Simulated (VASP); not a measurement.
# BeNi (Pm-3m) in VASP: a series of runs

The runs below take BeNi through single point, with PBEsol.

Everything below comes from runs of VASP 6.6.1. Logs are shortened: lines on timing, memory, paths and dates and some standing lists are left out, and cuts for length are marked.

**1. The cell of the first run**

The structure is cubic, space group Pm-3m (No. 221). Conventional cell: a = 2.583 Å, b = 2.583 Å, c = 2.583 Å, α = 90.00°, β = 90.00°, γ = 90.00°. Be (site symmetry m-3m) has 8 Ni at 2.24 Å and 6 Be at 2.58 Å within 3.0 Å. Within 3.0 Å of Ni (site symmetry m-3m) lie 8 Be at 2.24 Å and 6 Ni at 2.58 Å.

**2. Single point, PBEsol**

The input, INCAR:

```
ALGO = Normal
EDIFF = 1E-6
ENCUT = 520
GGA = PS
ISIF = 2
ISMEAR = -1
LASPH = True
LCHARG = False
LREAL = False
LWAVE = False
NBANDS = 13
NELM = 100
PREC = Accurate
SIGMA = 0.08
```

The input, KPOINTS:

```
k-points
0
Gamma
  12 12 12
```

The input, POSCAR:

```
BeNi
1.0
    2.5834674898      0.0000000000      0.0000000000
    0.0000000000      2.5834674898      0.0000000000
    0.0000000000      0.0000000000      2.5834674898
Be Ni
1 1
Direct
    0.0000000000      0.0000000000      0.0000000000
    0.5000000000      0.5000000000      0.5000000000
```

Potentials or basis: VASP PAW PBE potentials, release 64 (Be, Ni).

The run is started by

```sh
cat potpaw_PBE.64/Be/POTCAR potpaw_PBE.64/Ni/POTCAR > POTCAR
mpirun -np 1 vasp_std > vasp.out
```

OUTCAR:

```text
EDIFF = 1E-6
   ENCUT = 520
   GGA = PS
   ISIF = 2
   ISMEAR = -1
   LASPH = True
   LREAL = False
   NELM = 100
   PREC = Accurate

 ion  position               nearest neighbor table
   1  0.000  0.000  0.000-   2 2.24   2 2.24   2 2.24   2 2.24   2 2.24   2 2.24   2 2.24   2 2.24

   2  0.500  0.500  0.500-   1 2.24   1 2.24   1 2.24   1 2.24   1 2.24   1 2.24   1 2.24   1 2.24

  LATTYP: Found a simple cubic cell.
 ALAT       =     2.5834674898

  Lattice vectors:

 A1 = (   2.5834674898,   0.0000000000,   0.0000000000)
 A2 = (   0.0000000000,   2.5834674898,   0.0000000000)
 A3 = (   0.0000000000,   0.0000000000,   2.5834674898)

Analysis of symmetry for initial positions (statically):
=====================================================================
 Subroutine PRICEL returns:
 Original cell was already a primitive cell.

 Routine SETGRP: Setting up the symmetry group for a
 simple cubic supercell.

 Subroutine GETGRP returns: Found 48 space group operations
 (whereof 48 operations were pure point group operations)
 out of a pool of 48 trial point group operations.

The static configuration has the point symmetry O_h .

Analysis of symmetry for dynamics (positions and initial velocities):
=====================================================================
 Subroutine PRICEL returns:
 Original cell was already a primitive cell.

 Routine SETGRP: Setting up the symmetry group for a
 simple cubic supercell.

 Subroutine GETGRP returns: Found 48 space group operations
 (whereof 48 operations were pure point group operations)
 out of a pool of 48 trial point group operations.

The dynamic configuration has the point symmetry O_h .

 Subroutine INISYM returns: Found 48 space group operations
 (whereof 48 operations are pure point group operations),
 and found     1 'primitive' translations

----------------------------------------------------------------------------------------

                                     Primitive cell

  volume of cell :      17.2428

  direct lattice vectors                    reciprocal lattice vectors
     2.583467490  0.000000000  0.000000000     0.387076673  0.000000000  0.000000000
     0.000000000  2.583467490  0.000000000     0.000000000  0.387076673  0.000000000
     0.000000000  0.000000000  2.583467490     0.000000000  0.000000000  0.387076673

  length of vectors
     2.583467490  2.583467490  2.583467490     0.387076673  0.387076673  0.387076673

  position of ions in fractional coordinates (direct lattice)
     0.000000000  0.000000000  0.000000000
     0.500000000  0.500000000  0.500000000

  ion indices of the primitive-cell ions
   primitive index   ion index
                 1           1
                 2           2

----------------------------------------------------------------------------------------

 KPOINTS: k-points

Automatic generation of k-mesh.
 Grid dimensions read from file:
 generate k-points for:   12   12   12

 Generating k-lattice:

  Cartesian coordinates                     Fractional coordinates (reciprocal lattice)
     0.032256389  0.000000000  0.000000000     0.083333333  0.000000000  0.000000000
     0.000000000  0.032256389  0.000000000     0.000000000  0.083333333  0.000000000
     0.000000000  0.000000000  0.032256389     0.000000000  0.000000000  0.083333333

  Length of vectors
     0.032256389  0.032256389  0.032256389

  Shift w.r.t. Gamma in fractional coordinates (k-lattice)
     0.000000000  0.000000000  0.000000000

 Subroutine IBZKPT returns following result:
 ===========================================

 Found     84 irreducible k-points:

 Following reciprocal coordinates:
            Coordinates               Weight
  0.000000  0.000000  0.000000      1.000000
  0.083333  0.000000  0.000000      6.000000
  0.166667  0.000000  0.000000      6.000000
  0.250000  0.000000  0.000000      6.000000
  0.333333  0.000000  0.000000      6.000000
  0.416667  0.000000  0.000000      6.000000
[... 16 lines left out ...]
  0.333333  0.333333  0.000000     12.000000
  0.416667  0.333333  0.000000     24.000000
 [... further k-points ...]
   k-points           NKPTS =     84   k-points in BZ     NKDIM =     84   number of bands    NBANDS=     13
   number of dos      NEDOS =    301   number of ions     NIONS =      2
   total plane-waves  NPLWV =   8000
   dimension x,y,z NGX =    20 NGY =   20 NGZ =   20
   dimension x,y,z NGXF=    40 NGYF=   40 NGZF=   40
   ions per type =               1   1
   NGX,Y,Z   is equivalent  to a cutoff of  12.87, 12.87, 12.87 a.u.
   NGXF,Y,Z  is equivalent  to a cutoff of  25.74, 25.74, 25.74 a.u.
 SYSTEM =  unknown system
   PREC   = accura    normal or accurate (medium, high low for compatibility)
   ISTART =      0    job   : 0-new  1-cont  2-samecut
   ICHARG =      2    charge: 1-file 2-atom 10-const
   ISPIN  =      1    spin polarized calculation?
   LNONCOLLINEAR =      F non collinear calculations
   LSORBIT =      F    spin-orbit coupling
   LASPH  =      T    aspherical Exc in radial PAW
   ENCUT  =  520.0 eV  38.22 Ry    6.18 a.u.   4.80  4.80  4.80*2*pi/ulx,y,z
   NELM   =    100;   NELMIN=  2; NELMDL= -5     # of ELM steps
   EDIFF  = 0.1E-05   stopping-criterion for ELM
   LREAL  =      F    real-space projection
   EDIFFG = 0.1E-04   stopping-criterion for IOM
   NSW    =      0    number of steps for IOM
   IBRION =     -1    ionic relax: 0-MD 1-quasi-New 2-CG
   NFREE  =      0    steps in history (QN), initial steepest desc. (CG)
   ISIF   =      2    stress and relaxation
   ISYM   =      2    0-nonsym 1-usesym 2-fastsym
   POTIM  = 0.5000    time-step for ionic-motion
   TEBEG  =    0.0;   TEEND  =   0.0 temperature during run
   PSTRESS=    0.0 pullay stress
   NELECT =      12.0000    total number of electrons
   NUPDOWN=      -1.0000    fix difference up-down
   EMIN   =  10.00;   EMAX   =-10.00  energy-range for DOS
   EFERMI =   0.00;   METHOD = LEGACY
   ISMEAR =    -1;   SIGMA  =   0.08  broadening in eV -4-tet -1-fermi 0-gaus
   EFERMI_NEDOS =   21; number of points for ismear=-14 and -15
   IALGO  =     38    algorithm
   IMIX   =      4    mixing-type and parameters
     AMIX     =   0.40;   BMIX     =  1.00
     AMIX_MAG =   1.60;   BMIX_MAG =  1.00
  volume/ion in A,a.u.               =       8.62        58.18
  Fermi-wavevector in a.u.,A,eV,Ry     =   1.450771  2.741560 28.636685  2.104737
  Thomas-Fermi vector in A             =   2.568345
   LORBIT       =      0    0 simple, 1 ext, 2 COOP (PROOUT), +10 PAW based schemes
   GGA     = PS    functional components
   LHFCALC =     F    Hartree Fock is set to
   AEXX    =    0.0000 exact exchange contribution
   IVDW    =     0    specifies the selected vdW correction
   LEPSILON=     F    determine dielectric tensor
   LRPA    =     F    only Hartree local field effects (RPA)
 non-spin polarized calculation
  energy-cutoff  :      520.00
  volume of cell :       17.24
 maximum number of plane-waves:       480
 NGX is ok and might be reduce to    20
   NGX =  9   NGY =  9   NGZ =  9

 number of electron      12.0000018 magnetization

 Free energy of the ion-electron system (eV)
  ---------------------------------------------------
  ext. energy  EPLUGINS =         0.00000000
  ---------------------------------------------------
  free energy    TOTEN  =       -11.12464064 eV

  energy without entropy =      -11.10429513  energy(sigma->0) =      -11.11446789

 E-fermi :   9.1949     XC(G=0): -12.6560

 val. band max:        9.1904643088   @ k =   0.4167   0.4167   0.2500
 cond. band min:       9.2049458311   @ k =   0.5000   0.1667   0.0833
 fundamental gap:      0.0144815223
 Fermi energy:         9.1948562656

 k-point     1 :       0.0000    0.0000    0.0000
  band No.  band energies     occupation
      1      -1.2847      2.00000
      2       5.5292      2.00000
      3       5.5292      2.00000
      4       7.8697      2.00000
      5       7.8697      2.00000
      6       7.8697      2.00000
      7      16.2282      0.00000
      8      16.2282      0.00000
      9      16.2282      0.00000
     10      23.5951      0.00000
     11      23.5951      0.00000
     12      30.2024      0.00000
     13      37.6952      0.00000

 k-point     2 :       0.0833    0.0000    0.0000
  band No.  band energies     occupation
      1      -1.1428      2.00000
      2       5.5446      2.00000
      3       5.5571      2.00000
      4       7.7855      2.00000
      5       7.7855      2.00000
      6       7.8755      2.00000
      7      15.3766      0.00000
      8      16.4533      0.00000
      9      16.4533      0.00000
     10      23.6272      0.00000
     11      24.5295      0.00000
     12      30.2181      0.00000
     13      36.4261      0.00000

 k-point     3 :       0.1667    0.0000    0.0000
  band No.  band energies     occupation
      1      -0.7248      2.00000
      2       5.5667      2.00000
      3       5.6342      2.00000
      4       7.5684      2.00000
      5       7.5684      2.00000
      6       7.8912      2.00000
      7      13.6276      0.00000
      8      17.0919      0.00000
      9      17.0919      0.00000
     10      23.7228      0.00000
     11      26.3518      0.00000
     12      30.3383      0.00000
     13      33.8271      0.00000
[... 305 lines left out ...]
 k-point    23 :       0.3333    0.3333    0.0000
  band No.  band energies     occupation
      1       2.7934      2.00000
      2       5.3043      2.00000
      3       6.2947      2.00000
      4       6.7658      2.00000
      5       7.2296      2.00000
      6       7.3783      2.00000
      7      10.1435      0.00001
      8      14.9013      0.00000
      9      19.2391      0.00000
     10      20.6503      0.00000
     11      27.8676      0.00000
     12      29.9427      0.00000
     13      30.2024      0.00000

 k-point    24 :       0.4167    0.3333    0.0000
  band No.  band energies     occupation
      1       3.6268      2.00000
      2       4.9977      2.00000
      3       6.5051      2.00000
      4       6.8963      2.00000
      5       7.1553      2.00000
      6       7.3751      2.00000
      7       9.3920      0.15674
      8      15.2493      0.00000
      9      17.5330      0.00000
     10      21.0632      0.00000
     11      28.2636      0.00000
     12      29.3717      0.00000
     13      29.9845      0.00000

 [... further k-points ...]

------------------------ aborting loop because EDIFF is reached ----------------------------------------

  FORCE on cell =-STRESS in cart. coord.  units (eV):
  Direction    XX          YY          ZZ          XY          YZ          ZX
  --------------------------------------------------------------------------------------
  -------------------------------------------------------------------------------------
  Total        0.0261841      0.0261841      0.0261841      0.0000000      0.0000000     -0.0000000
  in kB        2.4329825      2.4329825      2.4329825      0.0000000      0.0000000     -0.0000000
  external PRESSURE =       2.4329825 kB  Pullay stress =       0.0000000 kB

 VOLUME and BASIS-vectors are now :
 -----------------------------------------------------------------------------
  energy-cutoff  :      520.00
  volume of cell :       17.24
      direct lattice vectors                 reciprocal lattice vectors
     2.583467490  0.000000000  0.000000000     0.387076673  0.000000000  0.000000000
     0.000000000  2.583467490  0.000000000     0.000000000  0.387076673  0.000000000
     0.000000000  0.000000000  2.583467490     0.000000000  0.000000000  0.387076673

 POSITION                                       TOTAL-FORCE (eV/Angst)
 -----------------------------------------------------------------------------------
      0.00000      0.00000      0.00000         0.000000      0.000000      0.000000
      1.29173      1.29173      1.29173         0.000000      0.000000      0.000000
 -----------------------------------------------------------------------------------
    total drift:                               -0.000000      0.000000     -0.000000

  FREE ENERGIE OF THE ION-ELECTRON SYSTEM (eV)
  ---------------------------------------------------
  free  energy   TOTEN  =       -11.1246406431 eV

  energy  without entropy=      -11.1042951345  energy(sigma->0) =      -11.11446789
```

Wall time 22 s (1 thread of Intel Xeon 8259CL, shared host); peak memory 0.14 GiB.

What came out:

```
Free energy            : -11.1246 eV
Pressure               : 0.2 GPa
Band gap on the k mesh : zero (band 6 reaches 14.94 eV, above the bottom of band 7 at 8.46 eV)
```

Caveat: the PAW data sets were made with another functional, which shifts forces and pressure a little. Spin polarisation is off, so any magnetic state and its effect on volume and gap are missing.

**3. Single point, PBEsol**

The input, INCAR:

```
SYSTEM = BeNi
PREC = Accurate
ENCUT = 520
EDIFF = 1E-6
ISMEAR = -1
SIGMA = 0.08
LREAL = .FALSE.
LASPH = .TRUE.
NELM = 60
ALGO = Normal
ISIF = 2
LWAVE = .FALSE.
LCHARG = .FALSE.
GGA = PS
NBANDS = 13
```

The input, KPOINTS:

```
Automatic mesh
0
G
  12 12 12
  0 0 0
```

POSCAR is that of step 2.

Potentials or basis: VASP PAW PBE potentials, release 64 (Be, Ni).

The run is started by

```sh
cat potpaw_PBE.64/Be/POTCAR potpaw_PBE.64/Ni/POTCAR > POTCAR
mpirun -np 1 vasp_std > vasp.out
```

OUTCAR:

```text
SYSTEM = BeNi
   PREC = Accurate
   ENCUT = 520
   EDIFF = 1E-6
   ISMEAR = -1
   LREAL = .FALSE.
   LASPH = .TRUE.
   NELM = 60
   ISIF = 2
   GGA = PS

 ion  position               nearest neighbor table
   1  0.000  0.000  0.000-   2 2.24   2 2.24   2 2.24   2 2.24   2 2.24   2 2.24   2 2.24   2 2.24

   2  0.500  0.500  0.500-   1 2.24   1 2.24   1 2.24   1 2.24   1 2.24   1 2.24   1 2.24   1 2.24

  LATTYP: Found a simple cubic cell.
 ALAT       =     2.5834674898

  Lattice vectors:

 A1 = (   2.5834674898,   0.0000000000,   0.0000000000)
 A2 = (   0.0000000000,   2.5834674898,   0.0000000000)
 A3 = (   0.0000000000,   0.0000000000,   2.5834674898)

Analysis of symmetry for initial positions (statically):
=====================================================================
 Subroutine PRICEL returns:
 Original cell was already a primitive cell.

 Routine SETGRP: Setting up the symmetry group for a
 simple cubic supercell.

 Subroutine GETGRP returns: Found 48 space group operations
 (whereof 48 operations were pure point group operations)
 out of a pool of 48 trial point group operations.

[... 175 lines left out ...]
      5       7.8697      2.00000
      6       7.8697      2.00000
      7      16.2282      0.00000
      8      16.2282      0.00000
      9      16.2282      0.00000
     10      23.5951      0.00000
     11      23.5951      0.00000
     12      30.2024      0.00000
     13      37.6952      0.00000
[... 354 lines left out ...]
  band No.  band energies     occupation
      1       3.6268      2.00000
      2       4.9977      2.00000
      3       6.5051      2.00000
      4       6.8963      2.00000
      5       7.1553      2.00000
      6       7.3751      2.00000
      7       9.3920      0.15674
      8      15.2493      0.00000
      9      17.5330      0.00000
     10      21.0632      0.00000
     11      28.2636      0.00000
     12      29.3717      0.00000
     13      29.9845      0.00000

 [... further k-points ...]

------------------------ aborting loop because EDIFF is reached ----------------------------------------

  FORCE on cell =-STRESS in cart. coord.  units (eV):
  Direction    XX          YY          ZZ          XY          YZ          ZX
  --------------------------------------------------------------------------------------
  -------------------------------------------------------------------------------------
  Total        0.0261841      0.0261841      0.0261841      0.0000000      0.0000000     -0.0000000
  in kB        2.4329825      2.4329825      2.4329825      0.0000000      0.0000000     -0.0000000
  external PRESSURE =       2.4329825 kB  Pullay stress =       0.0000000 kB

 VOLUME and BASIS-vectors are now :
 -----------------------------------------------------------------------------
  energy-cutoff  :      520.00
  volume of cell :       17.24
      direct lattice vectors                 reciprocal lattice vectors
     2.583467490  0.000000000  0.000000000     0.387076673  0.000000000  0.000000000
     0.000000000  2.583467490  0.000000000     0.000000000  0.387076673  0.000000000
     0.000000000  0.000000000  2.583467490     0.000000000  0.000000000  0.387076673

 POSITION                                       TOTAL-FORCE (eV/Angst)
 -----------------------------------------------------------------------------------
      0.00000      0.00000      0.00000         0.000000      0.000000      0.000000
      1.29173      1.29173      1.29173         0.000000      0.000000      0.000000
 -----------------------------------------------------------------------------------
    total drift:                               -0.000000      0.000000     -0.000000

  FREE ENERGIE OF THE ION-ELECTRON SYSTEM (eV)
  ---------------------------------------------------
  free  energy   TOTEN  =       -11.1246406431 eV

  energy  without entropy=      -11.1042951345  energy(sigma->0) =      -11.11446789
```

Run time: 26 s. Hardware: 1 thread of Intel Xeon 8259CL, shared host; peak memory 0.14 GiB.

Results:

```
Free energy            : -11.1246 eV
Pressure               : 0.2 GPa
Band gap on the k mesh : zero (band 6 reaches 14.94 eV, above the bottom of band 7 at 8.46 eV)
```

Levels at points of the mesh, in eV from the Fermi level:
| k point | band 4 | band 5 | band 6 | band 7 | band 8 | band 9 |
| --- | --- | --- | --- | --- | --- | --- |
| (0.00, 0.00, 0.00) | -1.33 | -1.33 | -1.33 | 7.03 | 7.03 | 7.03 |
| (0.50, 0.00, 0.00) | -2.38 | -2.38 | -1.24 | 0.02 | 11.80 | 11.80 |
| (0.50, 0.50, 0.00) | -2.13 | -1.98 | -1.98 | -0.74 | 5.02 | 6.06 |
| (0.50, 0.50, 0.50) | -0.70 | -0.70 | 5.74 | 5.74 | 5.74 | 6.19 |

Caveat: the PAW data sets were made with another functional, which shifts forces and pressure a little.
